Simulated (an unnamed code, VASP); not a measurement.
# AlCo: VASP beside the unnamed code, part 2 of 2

Wanted: the spread between two codes on one cell, functional and k mesh. The cell is taken from a series of runs on this material, whose earlier steps may have relaxed, scaled, displaced or heated it; both programs get it as it stands.

VASP 6.6.1 and the unnamed code.

So far: Starting point; the unnamed code: zone-centre phonons, LDA.

## Step 3: VASP: zone-centre phonons, LDA

Level of this step: LDA, no spin polarisation; plane waves and PAW (Al, Co) (VASP).

The same cell, functional (in two slightly different forms), mesh and smearing now go to VASP, with its own data sets.

Lines of VASP's logs that name or quote its potential files are left out.

The input, INCAR:

```
SYSTEM = AlCo
PREC = Accurate
ENCUT = 600
EDIFF = 1E-08
NELM = 120
ISMEAR = 1
SIGMA = 0.2
LREAL = .FALSE.
ALGO = Normal
GGA = PW92
NBANDS = 12
LASPH = .TRUE.
LORBIT = 11
LWAVE = .FALSE.
LCHARG = .FALSE.
ISIF = 2
IBRION = 8
GGA_COMPAT = .FALSE.
KPAR = 2
```

The input, POSCAR:

```
AlCo
1.0
    2.7095341678      0.0000000000      0.0000000000
    0.0000000000      2.7095341678      0.0000000000
    0.0000000000      0.0000000000      2.8911833711
Al Co
1 1
Direct
    0.0000000000      0.0000000000      0.0000000000
    0.5000000000      0.5000000000      0.5000000000
```

The input, KPOINTS:

```
Automatic mesh
0
Gamma
16 16 16
0 0 0
```

The projector-augmented-wave data sets are Al and Co (LDA family, release 64).

On the command line:

```console
mpirun -np 2 vasp_std
```

Numbers of over 12 decimals in the logs are rounded to 6 here.

The log of the run:

```text
[banner, memory and clock lines left out]
running    2 mpi-ranks, on    1 nodes
 distrk:  each k-point on    1 cores,    2 groups
 distr:  one band on    1 cores,    1 groups

 POSCAR found type information on POSCAR AlCo
 POSCAR found :  2 types and       2 ions
|                                                                             |
|               ----> ADVICE to this user running VASP <----                  |
|                                                                             |
|     You enforced a specific xc type in the INCAR file but a different       |
|     [... a line on the potential file left out ...]
|     I HOPE YOU KNOW WHAT YOU ARE DOING!                                     |
|                                                                             |

 LDA part: xc-table for (Slater(with rela. corr.)+PW92), standard interpolation
 POSCAR, INCAR and KPOINTS ok, starting setup
 FFT: planning ... GRIDC
 FFT: planning ... GRID_SOFT
 FFT: planning ... GRID
 WAVECAR not read
 entering main loop
       N       E                     dE             d eps       ncg     rms          rms(c)
DAV:   1     0.397995045323E+02    0.39800E+02   -0.59618E+03  9852   0.123E+03
DAV:   2    -0.135024913883E+02   -0.53302E+02   -0.48941E+02  9952   0.196E+02
DAV:   3    -0.152761246655E+02   -0.17736E+01   -0.17575E+01 11880   0.419E+01
DAV:   4    -0.153019132943E+02   -0.25789E-01   -0.25780E-01 10852   0.455E+00
DAV:   5    -0.153026710507E+02   -0.75776E-03   -0.75774E-03 11940   0.858E-01    0.130E+01
DAV:   6    -0.172801199168E+02   -0.19774E+01   -0.52772E+01 10872   0.103E+02    0.155E+01
DAV:   7    -0.137161624911E+02    0.35640E+01   -0.24555E+01 10972   0.661E+01    0.202E+00
DAV:   8    -0.136748114007E+02    0.41351E-01   -0.17712E-01 10616   0.349E+00    0.110E+00
DAV:   9    -0.136602758098E+02    0.14536E-01   -0.22899E-02 13332   0.195E+00    0.276E-01
DAV:  10    -0.136598583965E+02    0.41741E-03   -0.36059E-04 10996   0.164E-01    0.141E-01
DAV:  11    -0.136598378741E+02    0.20522E-04   -0.22021E-05 12284   0.500E-02    0.185E-02
DAV:  12    -0.136598364936E+02    0.13805E-05   -0.16237E-06 12008   0.134E-02    0.564E-03
DAV:  13    -0.136598364399E+02    0.53693E-07   -0.14928E-07 13712   0.413E-03    0.192E-03
DAV:  14    -0.136598364366E+02    0.33044E-08   -0.62028E-09  6564   0.799E-04
   1 F= -.13659836E+02 E0= -.13659367E+02  d E =-.140969E-02
 Linear response reoptimize wavefunctions to high precision
DAV:   1    -0.136598364363E+02    0.30604E-09   -0.11985E-09  7420   0.385E-04
DAV:   2    -0.136598364363E+02   -0.12619E-10   -0.15126E-10  5596   0.152E-04
 Linear response DOF=           4
 Linear response progress:
  Degree of freedom:   1/  4
       N       E                     dE             d eps       ncg     rms          rms(c)
RMM:   1    -0.574925158430E-02   -0.57493E-02   -0.36748E-04 38163   0.618E-01
RMM:   2    -0.545275120033E-02    0.29650E-03   -0.10264E-04 25865   0.218E-01    0.592E-02
RMM:   3    -0.543814451515E-02    0.14607E-04   -0.98399E-05 28343   0.798E-02    0.297E-02
RMM:   4    -0.551014610518E-02   -0.72002E-04   -0.42863E-05 28345   0.490E-02    0.555E-03
RMM:   5    -0.551557749923E-02   -0.54314E-05   -0.30542E-06 29231   0.120E-02    0.228E-03
RMM:   6    -0.551717873373E-02   -0.16012E-05   -0.11270E-07 29367   0.282E-03    0.682E-04
RMM:   7    -0.551726480030E-02   -0.86067E-07   -0.15121E-08 27631   0.128E-03    0.510E-04
RMM:   8    -0.551737325799E-02   -0.10846E-06   -0.40177E-09 31024   0.430E-04    0.277E-04
RMM:   9    -0.551750913152E-02   -0.13587E-06   -0.41057E-10 31038   0.137E-04    0.876E-06
RMM:  10    -0.551749669768E-02    0.12434E-07   -0.20317E-11 31443   0.421E-05    0.188E-05
RMM:  11    -0.551749805423E-02   -0.13565E-08    0.31423E-11 31303   0.173E-05    0.149E-06
 first order change of Fermi-energy  -0.61740E-04
 force on displaced ion       1 direction 1 :  -8.781   0.000   0.000
 Linear response progress:
  Degree of freedom:   2/  4
       N       E                     dE             d eps       ncg     rms          rms(c)
RMM:   1    -0.703961588790E-02   -0.70396E-02    0.49464E-03 21044   0.747E-01
RMM:   2    -0.666485610922E-02    0.37476E-03    0.78100E-05 14034   0.300E-01    0.724E-02
RMM:   3    -0.663595570777E-02    0.28900E-04   -0.22784E-04 15700   0.119E-01    0.333E-02
RMM:   4    -0.671819681876E-02   -0.82241E-04   -0.67433E-05 15749   0.612E-02    0.705E-03
RMM:   5    -0.672430415396E-02   -0.61073E-05   -0.40273E-06 16004   0.149E-02    0.340E-03
RMM:   6    -0.672677963530E-02   -0.24755E-05   -0.30615E-07 14537   0.611E-03    0.196E-03
RMM:   7    -0.672729484840E-02   -0.51521E-06   -0.57409E-08 14256   0.346E-03    0.528E-04
RMM:   8    -0.672699566092E-02    0.29919E-06   -0.10595E-08 17137   0.888E-04    0.354E-04
RMM:   9    -0.672725067874E-02   -0.25502E-06   -0.96310E-10 17199   0.223E-04    0.228E-05
RMM:  10    -0.672727625391E-02   -0.25575E-07   -0.16845E-10 17577   0.722E-05    0.286E-05
RMM:  11    -0.672728166987E-02   -0.54160E-08    0.98094E-11 17599   0.253E-05    0.235E-06
 first order change of Fermi-energy   0.22192E-04
 force on displaced ion       1 direction 3 :   0.000   0.000  -9.201
 Linear response progress:
  Degree of freedom:   3/  4
       N       E                     dE             d eps       ncg     rms          rms(c)
RMM:   1    -0.168692135363E+00   -0.16869E+00   -0.10265E-01 26036   0.264E+00
RMM:   2    -0.168654829634E+00    0.37306E-04   -0.29501E-03 26270   0.559E-01    0.166E-01
RMM:   3    -0.168555897285E+00    0.98932E-04   -0.19696E-04 27705   0.119E-01    0.992E-02
RMM:   4    -0.168885329533E+00   -0.32943E-03   -0.22144E-04 29390   0.112E-01    0.709E-03
RMM:   5    -0.168860279008E+00    0.25051E-04   -0.57636E-06 30258   0.246E-02    0.521E-03
RMM:   6    -0.168849975202E+00    0.10304E-04   -0.32483E-07 27500   0.664E-03    0.401E-03
RMM:   7    -0.168824965002E+00    0.25010E-04   -0.10615E-07 25586   0.451E-03    0.249E-04
RMM:   8    -0.168822179769E+00    0.27852E-05   -0.30830E-08 31647   0.144E-03    0.229E-04
RMM:   9    -0.168823182398E+00   -0.10026E-05   -0.53503E-09 31588   0.437E-04    0.728E-05
RMM:  10    -0.168823642447E+00   -0.46005E-06   -0.27974E-09 32382   0.185E-04    0.191E-05
RMM:  11    -0.168823560668E+00    0.81778E-07   -0.24222E-09 32230   0.700E-05    0.469E-06
RMM:  12    -0.168823610505E+00   -0.49837E-07   -0.24257E-09 32585   0.417E-05    0.129E-06
RMM:  13    -0.168823604647E+00    0.58585E-08   -0.24250E-09 31743   0.341E-05    0.430E-07
 first order change of Fermi-energy   0.13969E-02
 force on displaced ion       2 direction 1 :  -8.790   0.000   0.000
 Linear response progress:
  Degree of freedom:   4/  4
       N       E                     dE             d eps       ncg     rms          rms(c)
RMM:   1    -0.171798783533E+00   -0.17180E+00   -0.10853E-01 14430   0.262E+00
RMM:   2    -0.171003404638E+00    0.79538E-03   -0.29372E-03 14504   0.581E-01    0.164E-01
RMM:   3    -0.171008092167E+00   -0.46875E-05   -0.23098E-04 15311   0.122E-01    0.968E-02
RMM:   4    -0.171426551416E+00   -0.41846E-03   -0.16073E-04 16331   0.930E-02    0.985E-03
RMM:   5    -0.171418422991E+00    0.81284E-05   -0.75442E-06 16566   0.264E-02    0.633E-03
RMM:   6    -0.171413284043E+00    0.51389E-05   -0.86686E-07 14583   0.117E-02    0.331E-03
RMM:   7    -0.171394692715E+00    0.18591E-04   -0.22105E-07 17119   0.380E-03    0.589E-04
RMM:   8    -0.171390519241E+00    0.41735E-05   -0.11340E-08 16747   0.113E-03    0.141E-04
RMM:   9    -0.171390353306E+00    0.16594E-06   -0.49567E-09 17401   0.362E-04    0.381E-05
RMM:  10    -0.171390184887E+00    0.16842E-06   -0.22402E-09 17940   0.128E-04    0.128E-05
RMM:  11    -0.171390156687E+00    0.28200E-07   -0.26847E-09 17464   0.615E-05    0.160E-06
RMM:  12    -0.171390167744E+00   -0.11057E-07   -0.26446E-09 18305   0.388E-05    0.139E-06
RMM:  13    -0.171390168099E+00   -0.35487E-09   -0.26385E-09 17095   0.331E-05    0.427E-07
 first order change of Fermi-energy   0.40969E-02
 force on displaced ion       2 direction 3 :   0.000   0.000  -9.212
 Linear response finished
```

From OUTCAR (step 3):

```text
ion  position               nearest neighbor table
   1  0.000  0.000  0.000-   2 2.40   2 2.40   2 2.40   2 2.40   2 2.40   2 2.40   2 2.40   2 2.40

  LATTYP: Found a simple tetragonal cell.
 ALAT       =     2.7095341678
 C/A-ratio  =     1.0670407502

 Subroutine GETGRP returns: Found 16 space group operations
 (whereof 16 operations were pure point group operations)

The static configuration has the point symmetry D_4h.

 Found    405 irreducible k-points:

   k-points           NKPTS =    405   k-points in BZ     NKDIM =    405   number of bands    NBANDS=     12

   dimension x,y,z NGX =    24 NGY =   24 NGZ =   24
   dimension x,y,z NGXF=    48 NGYF=   48 NGZF=   48

   ENCUT  =  600.0 eV  44.10 Ry    6.64 a.u.   5.41  5.41  5.77*2*pi/ulx,y,z

   NELECT =      12.0000    total number of electrons

 k-points in reciprocal lattice and weights: Automatic mesh
   0.00000000  0.00000000  0.00000000       0.000
   0.06250000  0.00000000  0.00000000       0.001
   0.12500000  0.00000000  0.00000000       0.001
   0.18750000  0.00000000  0.00000000       0.001
   0.25000000  0.00000000  0.00000000       0.001
   0.31250000  0.00000000  0.00000000       0.001
   0.37500000  0.00000000  0.00000000       0.001
   0.43750000  0.00000000  0.00000000       0.001
   0.50000000  0.00000000  0.00000000       0.000
[...]
0.50000000  0.43750000  0.50000000       0.001
   0.50000000  0.50000000  0.50000000       0.000

 average (electrostatic) potential at core
       1 -66.2244       2 -76.6104

  Total        1.3153608      1.3153608      0.0194072      0.0000000     -0.0000000      0.0000000
  in kB       99.2865890     99.2865890      1.4649017      0.0000000     -0.0000000      0.0000000
  external PRESSURE =      66.6793599 kB  Pullay stress =       0.0000000 kB

  energy-cutoff  :      600.00
  volume of cell :       21.23
      direct lattice vectors                 reciprocal lattice vectors
     2.709534168  0.000000000  0.000000000     0.369067130  0.000000000  0.000000000
     0.000000000  2.709534168  0.000000000     0.000000000  0.369067130  0.000000000
     0.000000000  0.000000000  2.891183371     0.000000000  0.000000000  0.345879134

 POSITION                                       TOTAL-FORCE (eV/Angst)
 -----------------------------------------------------------------------------------
      0.00000      0.00000      0.00000         0.000000      0.000000      0.000000
      1.35477      1.35477      1.44559         0.000000      0.000000      0.000000
 -----------------------------------------------------------------------------------
    total drift:                                0.000000      0.000000     -0.000000

 Eigenvectors and eigenvalues of the dynamical matrix
 ----------------------------------------------------

   1 f  =   11.024856 THz    69.271211 2PiTHz  367.749601 cm-1    45.595119 meV
             X         Y         Z           dx          dy          dz
      0.000000  0.000000  0.000000     0.000000   -0.000000    0.828073
      1.354767  1.354767  1.445592     0.000000    0.000000   -0.560620

   2 f  =   10.770189 THz    67.671094 2PiTHz  359.254841 cm-1    44.541903 meV
             X         Y         Z           dx          dy          dz
      0.000000  0.000000  0.000000    -0.814083   -0.151706   -0.000000
      1.354767  1.354767  1.445592     0.551097    0.102698    0.000000

   3 f  =   10.770189 THz    67.671094 2PiTHz  359.254841 cm-1    44.541903 meV
             X         Y         Z           dx          dy          dz
      0.000000  0.000000  0.000000    -0.151706    0.814083    0.000000
      1.354767  1.354767  1.445592     0.102698   -0.551097   -0.000000

   4 f/i=    0.002413 THz     0.015164 2PiTHz    0.080504 cm-1     0.009981 meV
             X         Y         Z           dx          dy          dz
      0.000000  0.000000  0.000000    -0.560549   -0.006240   -0.000000
      1.354767  1.354767  1.445592    -0.828046   -0.009218   -0.000000

   5 f/i=    0.002413 THz     0.015164 2PiTHz    0.080504 cm-1     0.009981 meV
             X         Y         Z           dx          dy          dz
      0.000000  0.000000  0.000000     0.006240   -0.560549   -0.000000
      1.354767  1.354767  1.445592     0.009218   -0.828046   -0.000000

   6 f/i=    0.002944 THz     0.018496 2PiTHz    0.098194 cm-1     0.012174 meV
             X         Y         Z           dx          dy          dz
      0.000000  0.000000  0.000000     0.000000    0.000000   -0.560620
      1.354767  1.354767  1.445592     0.000000    0.000000   -0.828073

 ELASTIC MODULI CONTR FROM IONIC RELAXATION (kBar)
 Direction    XX          YY          ZZ          XY          YZ          ZX
 --------------------------------------------------------------------------------
 XX           0.0000      0.0000      0.0000      0.0000      0.0000      0.0000
 YY           0.0000      0.0000      0.0000      0.0000      0.0000      0.0000
 ZZ           0.0000      0.0000      0.0000      0.0000      0.0000      0.0000
 XY           0.0000      0.0000      0.0000      0.0000      0.0000      0.0000
 YZ           0.0000      0.0000      0.0000      0.0000      0.0000      0.0000
 ZX           0.0000      0.0000      0.0000      0.0000      0.0000      0.0000
 --------------------------------------------------------------------------------
```

This run has no spin polarisation, so a moment on Co, if there is one, isn't seen. Energies printed during the response cycles are not total energies of the cell.

## Step 4: Comparison

Known differences besides the potentials themselves: the data sets hold 20 valence electrons in the unnamed code (on its PAW soft_1 files) and 12 in VASP; the cutoff is 420 eV in the unnamed code and 600 eV in VASP; VASP's log shows a relativistic correction to its local exchange, the unnamed code's none. Total energies have different zeros and are not compared.

The two programs side by side:

| quantity | unnamed code | VASP | difference |
| --- | --- | --- | --- |
| optical mode 1 to 2 (cm⁻¹) | 357.5 | 359.3 | -0.50 % |
| optical mode 3 (cm⁻¹) | 365.4 | 367.7 | -0.64 % |

Modes are paired by rising frequency, not by their patterns, so a pair may set unlike modes beside each other; they are those without the splitting of longitudinal modes.

## Step 5: Results

```json
{
  "r.m.s. difference of the optical zone-centre modes, each program's sorted by frequency (zone-centre phonons, LDA)": "2.0 cm⁻¹",
  "difference in optical mode 3 (zone-centre phonons, LDA)": "-0.6 %"
}
```

The r.m.s. difference of the optical zone-centre modes, each program's sorted by frequency is 2.0 cm⁻¹ (zone-centre phonons, LDA). The data sets hold unlike numbers of valence electrons (20 in the unnamed code and 12 in VASP), so part of the differences may come from the potentials. Among the rows given in per cent, the largest difference of the zone-centre phonons, LDA pair is in optical mode 3, -0.6 %. Such differences can come from data sets, numerical settings and the points named under the comparisons, not from the functional's error against experiment.

[Lines on the potential files, build, host, timing and source positions are cut from VASP's logs without a mark.]

[Logs are printed without paths, hosts, clocks, repeated set-up lines and the standing remarks that a program may print on its own settings, such as how far it seeks lower states.]

[Hosts, paths, dates, database ids (printed as entryN), source tags and the programs' standing remarks are cut or masked in the printed files.]

[VASP runs that did not converge can be left out without a line of their own.]
